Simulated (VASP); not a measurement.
The system is LuNiC2.

```
CELL_PARAMETERS angstrom
3.44770 0.00000 0.00000
0.00000 2.22836 2.95700
0.00000 -2.22836 2.95700
ATOMIC_POSITIONS crystal
Lu 0.00000 0.99823 0.99823
Ni 0.50000 0.38891 0.38891
C 0.50000 0.85307 0.54479
C 0.50000 0.54479 0.85307
```

The cell is a database's computed one.

| Quantity | Value |
| --- | --- |
| Program | VASP 6.6.1 |
| Task | relaxation of cell and atoms |
| Functional | LDA |
| Potentials or basis | VASP PAW PBE potentials, release 64 (Lu, Ni, C) |
| Cutoff | 600 eV |
| k mesh | 12 × 10 × 10 |
| Occupations | methfessel-paxton, width 0.1 eV |
| Spin | no spin polarisation |

At the start: pressure -6.8 GPa; volume 11.36 Å³/atom.

Question: Where does the relaxation end?

Answer: Over 12 steps the energy falls by 9.4 meV/atom and the volume is 10.92 Å³/atom (-3.8 %); space group Amm2 (No. 38, to 0.05 Å).

Step by step:
```csv
step,energy change (eV),largest force (eV/Å),pressure (GPa),volume (Å³)
1,0.0000,0.0902,-6.81,45.44
2,0.0195,1.0870,9.54,42.34
3,-0.0313,0.4427,-0.22,44.04
4,-0.0174,1.1758,0.23,43.39
5,-0.0356,0.1184,-0.04,43.83
6,-0.0375,0.0435,-0.15,43.74
7,-0.0376,0.0705,-0.05,43.72
8,-0.0376,0.0667,-0.14,43.72
9,-0.0377,0.0376,0.22,43.66
10,-0.0377,0.0217,0.19,43.68
11,-0.0377,0.0612,-0.08,43.72
12,-0.0377,0.0066,-0.04,43.69
```

Final structure:
```
CELL_PARAMETERS angstrom
3.37986 0.00000 0.00000
0.00000 2.21497 2.91796
0.00000 -2.21497 2.91796
ATOMIC_POSITIONS crystal
Lu 0.00000 0.99851 0.99851
Ni 0.50000 0.38842 0.38842
C 0.50000 0.85377 0.54430
C 0.50000 0.54430 0.85377
```

Caveat: the PAW data sets were made with another functional, which shifts forces and pressure a little.

The LDA cell relaxation behind this (4 atoms in its input) took 16 min of wall time on 2 MPI ranks of AMD EPYC 7R43 (Zen 3). The command was `mpirun -np 2 vasp_std > vasp.out`. The host was shared, so the time is rough.
